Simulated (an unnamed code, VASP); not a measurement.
# BiTeBr: VASP beside the unnamed code

Wanted: the spread between two codes on one cell, functional and k mesh. The cell is taken from a series of VASP runs on this material, whose earlier steps may have relaxed, scaled or displaced it; both programs get it as it stands.

Program: the unnamed code. Level of theory: plane waves, with VASP 6.6.1 beside it; relaxation of cell and atoms at LDA and relaxation of cell and atoms at PBEsol, spin-orbit coupling. Results are calculated unless marked as measured.

## 1. The starting structure

The structure is trigonal, space group P3m1 (No. 156). Conventional cell: a = 4.234 Å, b = 4.234 Å, c = 6.301 Å, α = 90.00°, β = 90.00°, γ = 120.00°. Bi has 3 Te at 3.00 Å and 3 Br at 3.07 Å nearest. Te has 3 Bi at 3.00 Å nearest. Nearest to Br lie 3 Bi at 3.07 Å. Farther neighbours and most contacts between anions are not listed.

## 2. VASP: relaxation of cell and atoms, LDA

The relaxed volume is the usual yardstick between codes: its relative difference is about their pressure difference at one cell divided by the bulk modulus.

Lines of VASP's logs that name or quote its potential files are left out.

Contents of INCAR:

```
SYSTEM = BiTeBr
PREC = Accurate
ENCUT = 450
EDIFF = 1E-06
NELM = 100
ISMEAR = 0
SIGMA = 0.03
LREAL = .FALSE.
ALGO = Normal
GGA = CA
NBANDS = 20
LORBIT = 11
LWAVE = .FALSE.
LCHARG = .FALSE.
KPAR = 16
IBRION = 2
NSW = 50
ISIF = 3
EDIFFG = -0.006
```

Contents of POSCAR:

```
BiTeBr
1.0
    4.2342657964      0.0000000000      0.0000000000
   -2.1171328982      3.6669817461      0.0000000000
    0.0000000000      0.0000000000      6.3010912419
Bi Te Br
1 1 1
Direct
    0.0000000000      0.0000000000      0.0065186938
    0.3333333333      0.6666666667      0.2816011443
    0.6666666667      0.3333333333      0.7118801619
```

Contents of KPOINTS:

```
Automatic mesh
0
Gamma
6 6 4
0 0 0
```

The projector-augmented-wave data sets are Bi_d, Te and Br (LDA family, release 64).

Run with:

```bash
$ mpirun -np 16 vasp_std
```

Numbers of over 12 decimals in the logs are rounded to 6 here.

The program printed:

```text
[banner, memory and clock lines left out]
running   16 mpi-ranks, on    1 nodes
 distrk:  each k-point on    1 cores,   16 groups
 distr:  one band on    1 cores,    1 groups

 POSCAR found type information on POSCAR BiTeBr
 POSCAR found :  3 types and       3 ions
|                                                                             |
|           W    W    AA    RRRRR   N    N  II  N    N   GGGG   !!!           |
|           W    W   A  A   R    R  NN   N  II  NN   N  G    G  !!!           |
|           W    W  A    A  R    R  N N  N  II  N N  N  G       !!!           |
|           W WW W  AAAAAA  RRRRR   N  N N  II  N  N N  G  GGG   !            |
|           WW  WW  A    A  R   R   N   NN  II  N   NN  G    G                |
|           W    W  A    A  R    R  N    N  II  N    N   GGGG   !!!           |
|                                                                             |
|     For optimal performance we recommend to set                             |
|       NCORE = 2 up to number-of-cores-per-socket                            |
|     NCORE specifies how many cores store one orbital (NPAR=cpu/NCORE).      |
|     This setting can greatly improve the performance of VASP for DFT.       |
|     The default, NCORE=1 might be grossly inefficient on modern             |
|     multi-core architectures or massively parallel machines. Do your        |
|     Unfortunately you need to use the default for GW and RPA                |
|     calculations (for HF NCORE is supported but not extensively tested      |
|     yet).                                                                   |
|                                                                             |

 LDA part: xc-table for (Slater(with rela. corr.)+CA(PZ))
 , standard interpolation
 POSCAR, INCAR and KPOINTS ok, starting setup
 FFT: planning ... GRIDC
 FFT: planning ... GRID_SOFT
 FFT: planning ... GRID
 WAVECAR not read
 entering main loop
       N       E                     dE             d eps       ncg     rms          rms(c)
DAV:   1     0.219312761008E+03    0.21931E+03   -0.11988E+04   960   0.119E+03
DAV:   2     0.886083276485E+01   -0.21045E+03   -0.20254E+03  1128   0.309E+02
DAV:   3    -0.114658039589E+02   -0.20327E+02   -0.20034E+02  1156   0.105E+02
DAV:   4    -0.121060533771E+02   -0.64025E+00   -0.63928E+00  1144   0.217E+01
DAV:   5    -0.121283127842E+02   -0.22259E-01   -0.22258E-01  1356   0.386E+00    0.595E+00
DAV:   6    -0.118677123931E+02    0.26060E+00   -0.79758E-01  1148   0.510E+00    0.409E+00
DAV:   7    -0.118603108436E+02    0.74015E-02   -0.19065E-01  1164   0.202E+00    0.137E+00
DAV:   8    -0.118572535237E+02    0.30573E-02   -0.16136E-02  1104   0.840E-01    0.461E-01
DAV:   9    -0.118572049975E+02    0.48526E-04   -0.26339E-03  1128   0.326E-01    0.103E-01
DAV:  10    -0.118571793742E+02    0.25623E-04   -0.18058E-04  1284   0.798E-02    0.605E-02
DAV:  11    -0.118571876579E+02   -0.82837E-05   -0.49300E-05  1128   0.346E-02    0.195E-02
DAV:  12    -0.118571867707E+02    0.88722E-06   -0.38603E-06  1072   0.123E-02
   1 F= -.11857187E+02 E0= -.11857187E+02  d E =-.118572E+02
 curvature:   0.00 expect dE= 0.000E+00 dE for cont linesearch  0.000E+00
 trial: gam= 0.00000 g(F)=  0.322E-05 g(S)=  0.153E-05 ort = 0.000E+00 (trialstep = 0.100E+01)
 search vector abs. value=  0.475E-05
 bond charge predicted
       N       E                     dE             d eps       ncg     rms          rms(c)
DAV:   1    -0.118571915687E+02   -0.39107E-05   -0.70486E-04  1136   0.162E-01    0.113E-02
DAV:   2    -0.118571908943E+02    0.67441E-06   -0.26764E-05  1248   0.404E-02    0.672E-03
DAV:   3    -0.118571898618E+02    0.10324E-05   -0.16571E-06   760   0.148E-02    0.277E-03
DAV:   4    -0.118571897105E+02    0.15132E-06   -0.86238E-07   628   0.869E-03
   2 F= -.11857190E+02 E0= -.11857190E+02  d E =-.293979E-05
 trial-energy change:   -0.000003  1 .order   -0.000003   -0.000005   -0.000002
 step:   1.7027(harm=  1.7027)  dis= 0.00044  next Energy=   -11.857191 (dE=-0.405E-05)
 reached required accuracy - stopping structural energy minimisation
```

Parts of OUTCAR (step 2):

```text
ion  position               nearest neighbor table
   1  0.000  0.000  0.007-   2 3.00   2 3.00   2 3.00   3 3.07   3 3.07   3 3.07
   2  0.333  0.667  0.282-   1 3.00   1 3.00   1 3.00
   3  0.667  0.333  0.712-   1 3.07   1 3.07   1 3.07

  LATTYP: Found a hexagonal cell.
 ALAT       =     4.2342657964
 C/A-ratio  =     1.4881189668

 Subroutine GETGRP returns: Found  6 space group operations
 (whereof  6 operations were pure point group operations)

The static configuration has the point symmetry C_3v.

 Found     24 irreducible k-points:

   k-points           NKPTS =     24   k-points in BZ     NKDIM =     24   number of bands    NBANDS=     20

   dimension x,y,z NGX =    30 NGY =   30 NGZ =   48
   dimension x,y,z NGXF=    60 NGYF=   60 NGZF=   96

   ENCUT  =  450.0 eV  33.07 Ry    5.75 a.u.   7.32  7.32 10.90*2*pi/ulx,y,z

   NELECT =      28.0000    total number of electrons

 k-points in reciprocal lattice and weights: Automatic mesh
   0.00000000  0.00000000  0.00000000       0.007
   0.16666667 -0.00000000  0.00000000       0.042
   0.33333333 -0.00000000  0.00000000       0.042
   0.50000000 -0.00000000  0.00000000       0.021
   0.16666667  0.16666667  0.00000000       0.042
   0.33333333  0.16666667  0.00000000       0.083
   0.33333333  0.33333333  0.00000000       0.014
   0.00000000  0.00000000  0.25000000       0.014
   0.16666667 -0.00000000  0.25000000       0.042
[...]
0.33333333  0.16666667  0.50000000       0.083
   0.33333333  0.33333333  0.50000000       0.014

 average (electrostatic) potential at core
       1-106.5850       2 -90.3295       3 -66.9606

 E-fermi :   4.5206

 k-point     1 :       0.0000    0.0000    0.0000
  band No.  band energies     occupation
    ...
     10       2.1384      2.00000
     11       2.1384      2.00000
     12       3.2877      2.00000
     13       3.4488      2.00000
     14       3.4488      2.00000
     15       5.8553      0.00000
     16       6.5997      0.00000
     17       6.5997      0.00000
     18      10.6677      0.00000
     19      11.1569      0.00000
    ...

 k-point     2 :       0.1667   -0.0000    0.0000
  band No.  band energies     occupation
    ...
     10       1.6181      2.00000
     11       1.8063      2.00000
     12       3.3933      2.00000
     13       3.4182      2.00000
     14       3.8535      2.00000
     15       5.9351      0.00000
     16       6.7204      0.00000
     17       6.7948      0.00000
     18       9.9287      0.00000
     19      10.9186      0.00000
    ...

 k-point     3 :       0.3333   -0.0000    0.0000
  band No.  band energies     occupation
    ...
     10       0.7718      2.00000
     11       1.2969      2.00000
     12       2.4153      2.00000
     13       3.2948      2.00000
     14       3.8027      2.00000
     15       5.9292      0.00000
     16       6.9397      0.00000
     17       7.7915      0.00000
     18       8.8571      0.00000
     19      11.6036      0.00000
    ...

  Total        0.0017510      0.0017510      0.0154372      0.0000000      0.0000000      0.0000000
  in kB        0.0286757      0.0286757      0.2528148      0.0000000      0.0000000      0.0000000
  external PRESSURE =       0.1033887 kB  Pullay stress =       0.0000000 kB

  energy-cutoff  :      450.00
  volume of cell :       97.83
      direct lattice vectors                 reciprocal lattice vectors
     4.233913597 -0.000000000  0.000000000     0.236188098  0.136363262  0.000000000
    -2.116956798  3.666676732  0.000000000     0.000000000  0.272726524  0.000000000
     0.000000000  0.000000000  6.301747473    -0.000000000 -0.000000000  0.158686143

 POSITION                                       TOTAL-FORCE (eV/Angst)
 -----------------------------------------------------------------------------------
     -2.11696      3.66668      0.04134         0.000000     -0.000000      0.000315
     -0.00000      2.44445      1.77428         0.000000      0.000000     -0.001740
      2.11696      1.22223      4.48612        -0.000000      0.000000      0.001425
 -----------------------------------------------------------------------------------
    total drift:                                0.000000      0.000000      0.000009

  FREE ENERGIE OF THE ION-ELECTRON SYSTEM (eV)
  ---------------------------------------------------
  free  energy   TOTEN  =       -11.8571897105 eV

  energy  without entropy=      -11.8571897105  energy(sigma->0) =      -11.85718971

 reached required accuracy - stopping structural energy minimisation

 total charge
# of ion       s       p       d       tot
------------------------------------------
    1        1.618   1.115   9.953  12.686
    2        1.412   1.929   0.027   3.368
    3        1.625   3.189   0.015   4.829
--------------------------------------------------
tot          4.655   6.233   9.995  20.883

[... 3 further parts left out ...]
```

CONTCAR:

```
BiTeBr
   1.00000000000000
     4.2339135966841370   -0.0000000000000000    0.0000000000000000
    -2.1169567983420685    3.6666767321988467    0.0000000000000000
     0.0000000000000000    0.0000000000000000    6.3017474732746646
  Bi              Te              Br
     1     1     1
Direct
     0.0000000000000000    1.0000000000000000    0.0065597934052516
     0.3333333332999970    0.6666666667000030    0.2815543455341490
     0.6666666667000030    0.3333333332999970    0.7118858610605923
```

The run keeps the 6 symmetry operations of its start, so it cannot find a distortion of lower symmetry.

## 3. The unnamed code: relaxation of cell and atoms, LDA

The unnamed code runs on its default PAW (the set named soft_2) files.

The same cell, functional (in two slightly different forms), mesh and smearing now go to the unnamed code, which takes its cutoff from its data sets.

Contents of input.yaml:

```yaml
crystal:
  lattice:
    - [4.2342657964, 0.0, 0.0]
    - [-2.1171328982, 3.6669817461, 0.0]
    - [0.0, 0.0, 6.3010912419]
  atoms:
    - { symbol: Bi, position: [0.0, 0.0, 0.0065186938] }
    - { symbol: Te, position: [0.3333333333, 0.6666666667, 0.2816011443] }
    - { symbol: Br, position: [0.6666666667, 0.3333333333, 0.7118801619] }
hamiltonian:
  xc: lda
  pseudopotentials: { kind: paw }
kpoints:
  mp_grid: { grid: [6, 6, 4] }
scf:
  occupations: { method: gaussian, width: 0.03 }
relax:
  f_tol: 0.01
  max_steps: 60
  cell: { stress_tol: 0.05 }
output:
  forces: true
  stress: true
  write_density: true
  write_potential: true
  elf: true
  volumetric_format: npy
```

Run with:

```bash
$ dft run input.yaml --threads 4 --pin off --max-ram 9216MiB --backend cpu --events-out ev --progress --plain --runs-dir out
```

The program printed:

```text
Engine: dft, aarch64-unknown-linux-gnu
Pseudopotentials: kind: paw
Pseudopotential: Bi, paw, valence charge 15, recommended cutoff 420 eV (normal), Bi.paw
Pseudopotential: Te, paw, valence charge 16, recommended cutoff 420 eV (normal), Te.paw
Pseudopotential: Br, paw, valence charge 7, recommended cutoff 420 eV (normal), Br.paw
Functional definition: SPW92
  exchange = slater_x
  correlation = pw_c
Crystal: 3 atoms, lattice volume = 97.837 Å³
Basis set: ecut = 420 eV, 1911 PW (Γ)
Bands: 23, of which v1, the nominal top of the filled ones, is band 19 counted from 1 (18 counted from 0)
Symmetry: 6 space group operations
Space group: P3m1 (ITA 156), of the structure as read, at distance tolerance 4.6e-5 Å
k-points: 24 of 144 (time reversal used)
Non-local potential: Bi, projectors of the file, l = 0: 2, l = 1: 2, l = 2: 2, l = 3: 2
Non-local potential: Te, projectors of the file, l = 0: 2, l = 1: 2, l = 2: 2, l = 3: 2
Non-local potential: Br, projectors of the file, l = 0: 2, l = 1: 2, l = 2: 2
PAW form: soft (Blöchl's): semilocal exchange-correlation on the pseudo side does not see the compensation charge
PAW frozen core: Bi, regenerated for the run's functional, and the local potential with it (the file was generated under x = pbe(κ = 0.804, μ = 0.219515), c = pbe(β = 0.066725))
PAW frozen core: Te, regenerated for the run's functional, and the local potential with it (the file was generated under x = pbe(κ = 0.804, μ = 0.219515), c = pbe(β = 0.066725))
PAW frozen core: Br, regenerated for the run's functional, and the local potential with it (the file was generated under x = pbe(κ = 0.804, μ = 0.219515), c = pbe(β = 0.066725))
PAW one-centre angular grid: Bi, 590 points (default); XC on 64 Gauss nodes
PAW one-centre angular grid: Te, 590 points (default); XC on 64 Gauss nodes
PAW one-centre angular grid: Br, 110 points (default); XC on 64 Gauss nodes
Initial density: superposition of atomic densities (neutral atoms: chi_scale 0, normalization atom), corrected by the library's trained network
Initial wavefunctions: pseudopotential atomic-orbital guess
Functional: x = slater, c = lda
SCF iter   1: F=—  HF=-21608.272540 eV  |F-HF|=—  |Δ(HF+E_count)|=         —  Δρ=3.81e-3  dr2=9.11e-3  ethr=1.77e-3  ⟨swp⟩=7.4  Hψ=2919  notcnv=0
preconditioner: auto → Resta (q_TF=auto, 2.330 Å⁻¹)  ε∞=4.2  [insulator: Δε(μ)=0.881 eV  Ē_g=8.948 eV  σ=0.030 eV  W_gap=1.00  n_scr=22 (ndim 8)  ℏωp=15.9 eV  f_vac=0.030  D(μ)=0.00/eV (n_scr^D=0)  ε∞_Penn≈4.2]
SCF iter   2: F=—  HF=-21608.268835 eV  |F-HF|=—  |Δ(HF+E_count)|=   3.71e-3  Δρ=2.13e-3  dr2=2.38e-3  ethr=2.40e-5  ⟨swp⟩=2.3  Hψ=1093  notcnv=0
SCF iter   3: F=—  HF=-21608.268403 eV  |F-HF|=—  |Δ(HF+E_count)|=   4.31e-4  Δρ=4.09e-4  dr2=2.50e-4  ethr=6.26e-6  ⟨swp⟩=2.4  Hψ=1007  notcnv=0
SCF iter   4: F=—  HF=-21608.268359 eV  |F-HF|=—  |Δ(HF+E_count)|=   4.45e-5  Δρ=1.22e-4  dr2=2.19e-5  ethr=6.57e-7  ⟨swp⟩=2.3  Hψ=807  notcnv=0
SCF iter   5: F=—  HF=-21608.268362 eV  |F-HF|=—  |Δ(HF+E_count)|=   3.00e-6  Δρ=3.05e-5  dr2=1.55e-6  ethr=5.76e-8  ⟨swp⟩=3.0  Hψ=1003  notcnv=0
SCF iter   6: F=—  HF=-21608.268362 eV  |F-HF|=—  |Δ(HF+E_count)|=  2.69e-10  Δρ=1.36e-5  dr2=3.60e-7  ethr=4.08e-9  ⟨swp⟩=2.0  Hψ=1008  notcnv=0
SCF iter   7: F=-21608.268362 eV  HF=-21608.268362 eV  |F-HF|=4.57e-9  |Δ(HF+E_count)|=   4.15e-8  Δρ=3.85e-6  dr2=1.82e-8  ethr=2.63e-10  ⟨swp⟩=10.1  Hψ=4211  notcnv=0
SCF 1 converged in 7 iterations: F = -21608.268362 eV  dr2 = 1.82e-8
  greatest PAW one-centre occupation: 0.999 electrons in one spin orbital (limit 2), on the Te atom at site 1 (counted from 0), in its partial waves of l = 2
relax step   1: F+E_penalty+E_count = -21608.26836193 eV  Δ(F+E_penalty+E_count) = +0.000e0 eV  max|allowed force component| = 5.108e-2 eV/Å  Δτ_max = 0.0000 Å  P = -0.144 GPa  Ω = 97.837 Å³  (7 SCF iters, dr2 threshold 1.00e-7 eV, accepted)
[...]
relax step   2: F+E_penalty+E_count = -21608.26821101 eV  Δ(F+E_penalty+E_count) = +1.509e-4 eV  max|allowed force component| = 7.522e-2 eV/Å  Δτ_max = 0.0083 Å  P = +0.180 GPa  Ω = 97.533 Å³  energy of the carried Pulay correction = +5.787e-5 eV  (5 SCF iters, dr2 threshold 1.63e-7 eV, rejected (line search))
[...]
relax step   3: F+E_penalty+E_count = -21608.26859698 eV  Δ(F+E_penalty+E_count) = -2.350e-4 eV  max|allowed force component| = 1.763e-3 eV/Å  Δτ_max = 0.0035 Å  P = +0.008 GPa  Ω = 97.675 Å³  energy of the carried Pulay correction = +3.074e-5 eV  (8 SCF iters, accepted)
[...]
relax step   4: F+E_penalty+E_count = -21608.26856689 eV  Δ(F+E_penalty+E_count) = +3.009e-5 eV  max|allowed force component| = 1.756e-3 eV/Å  Δτ_max = 0.0000 Å  P = +0.008 GPa  Ω = 97.675 Å³  stress off target by 1.90e-2 GPa  SCF on the basis re-selected at this cell (its energy is not comparable with the rows above)  (4 SCF iters)
basis re-selected at this cell: Δ(F+E_penalty+E_count) = +3.009e-5 eV, ΔP = +0.000 GPa vs the last step (what re-selecting the basis moved, of the pressure what is left beyond the Pulay correction that the steps carried, after the strain that the cell walked since its last selection, with what the two solves' SCF thresholds leave and, on support functions, any second-order correction that the steps lacked; it is no m [...]
SCF converged after 4 iterations
Free energy (F): -21608.268567 eV
Harris-Foulkes:  -21608.268567 eV  (|F-HF|=1.82e-11)
Internal energy: -21608.268567 eV  (E = F + TS)
E sigma→0 (E₀):  -21608.268567 eV
Fermi energy:    7.499187 eV
--- Per-component energies (eV) ---
  E_band       = -421.119511
  E_kinetic    = 618.194192
  E_local      = -3442.080253  (includes V_loc(G=0)·N_el)
  E_nonlocal   = 332.374230
  E_hartree    = 1554.447643
  E_xc         = -536.323646
  E_vxc        = -355.194040  (∫ρ·V_xc dr)
  E_paw        = -17023.062637  (= ΣΔE_a)
  E_vpaw       = -683.308284  (= ΣTr[D̂ρ^β])
  E_aug_tail   = -0.000721  (compensation charges beyond the density's cutoff)
  E_ewald      = -3112.697662
  E_core_change = 0.880288  (= ΣΔE_core)
  E_smearing   = -0.000000  (= −TS)
  E_closure    = -0.000000  (closes the sum)
  Σ components = -21608.268567   (vs F -21608.268567, Δ=0.00e0)
--- Forces (eV/Å), atoms counted from 1 ---
  atom   1  Bi     0.00000000     0.00000000     0.00083705
  atom   2  Te     0.00000000     0.00000000    -0.00175073
  atom   3  Br    -0.00000000    -0.00000000     0.00092992
  max |Σ_I F_I| component: 1.62e-5 eV/Å
--- Stress (GPa, compression-positive) ---
        0.002702       0.000000       0.000000
        0.000000       0.002702       0.000000
        0.000000       0.000000       0.018991
  P = ⅓ Tr σ = 0.0081 GPa (0.081 kbar)
--- Band table (eV; the first three rows and the last of 24) ---
  k-point 0: bands = [... 15 lower, 4.8516, 5.9872, 6.1576, 6.1576, 8.5720, 9.3142, 9.3142, 13.3752]
  k-point 1: bands = [... 15 lower, 4.8300, 6.2550, 6.2550, 6.5192, 8.3227, 9.1165, 9.1165, 13.0067]
  k-point 2: bands = [... 15 lower, 4.8102, 6.3589, 6.3589, 7.0489, 7.9495, 8.9206, 8.9206, 12.6579]
  k-point 23: bands = [... 15 lower, 2.9197, 5.7244, 6.1872, 6.4897, 8.8117, 9.7631, 10.1764, 13.9493]
--- Relaxed structure (3 steps of the walk, 2 accepted, 1 SCFs on fresh bases) ---
  F+E_penalty+E_count = -21608.26856689 eV   max|allowed force component| = 1.756e-3 eV/Å   (the final SCF, on the basis selected at the relaxed cell)
  cell:  # Å, volume = 97.6754 Å³
    - [4.231152, 0, -2.8710798549528747e-19]
    - [-2.115576, 3.664285, 0]
    - [-4.272508387195811e-19, -2.1362541935977753e-19, 6.299952]
  atoms:
    - { symbol: Bi, position: [0, 0, 0.00676164] }
    - { symbol: Te, position: [0.333333, 0.666667, 0.281051] }
    - { symbol: Br, position: [0.666667, 0.333333, 0.712188] }
```

Elapsed: 6.6 s, on 4 threads of Arm Neoverse V1, shared host; peak memory 0.41 GiB.

## 4. Side by side

Known differences besides the potentials themselves: the two LDA forms differ slightly; both relaxations stop at a tolerance, which leaves soft axes loose, and VASP keeps its plane-wave basis; the data sets hold 38 valence electrons in the unnamed code (default PAW (the set named soft_2) files) and 28 in VASP; the cutoff is 420 eV in the unnamed code and 450 eV in VASP; VASP's log shows a relativistic correction to its local exchange, the unnamed code's none; the unnamed code adds a Pulay correction to the stress that steers its cell, VASP none. Total energies have different zeros and are not compared.

The two programs side by side:

| quantity | unnamed code | VASP | difference |
| --- | --- | --- | --- |
| volume (Å³) | 97.68 | 97.83 | -0.16 % |
| edge a after relaxation, in the typed setting (Å) | 4.231 | 4.234 | -0.06 % |
| edge c after relaxation, in the typed setting (Å) | 6.300 | 6.302 | -0.03 % |

The walks stopped with 0.01 GPa left in the unnamed code and 0.01 GPa in VASP; each walk ends within a tolerance, so the volume difference is uncertain by about these residues over the bulk modulus, most in soft cells.

[end of part 1 of 2]

[Lines on the potential files, build, host, timing and source positions are cut from VASP's logs without a mark.]

[Logs are printed without paths, hosts, clocks, repeated set-up lines and the standing remarks that a program may print on its own settings, such as how far it seeks lower states.]

[Hosts, paths, dates, database ids (printed as entryN), source tags and the programs' standing remarks are cut or masked in the printed files.]
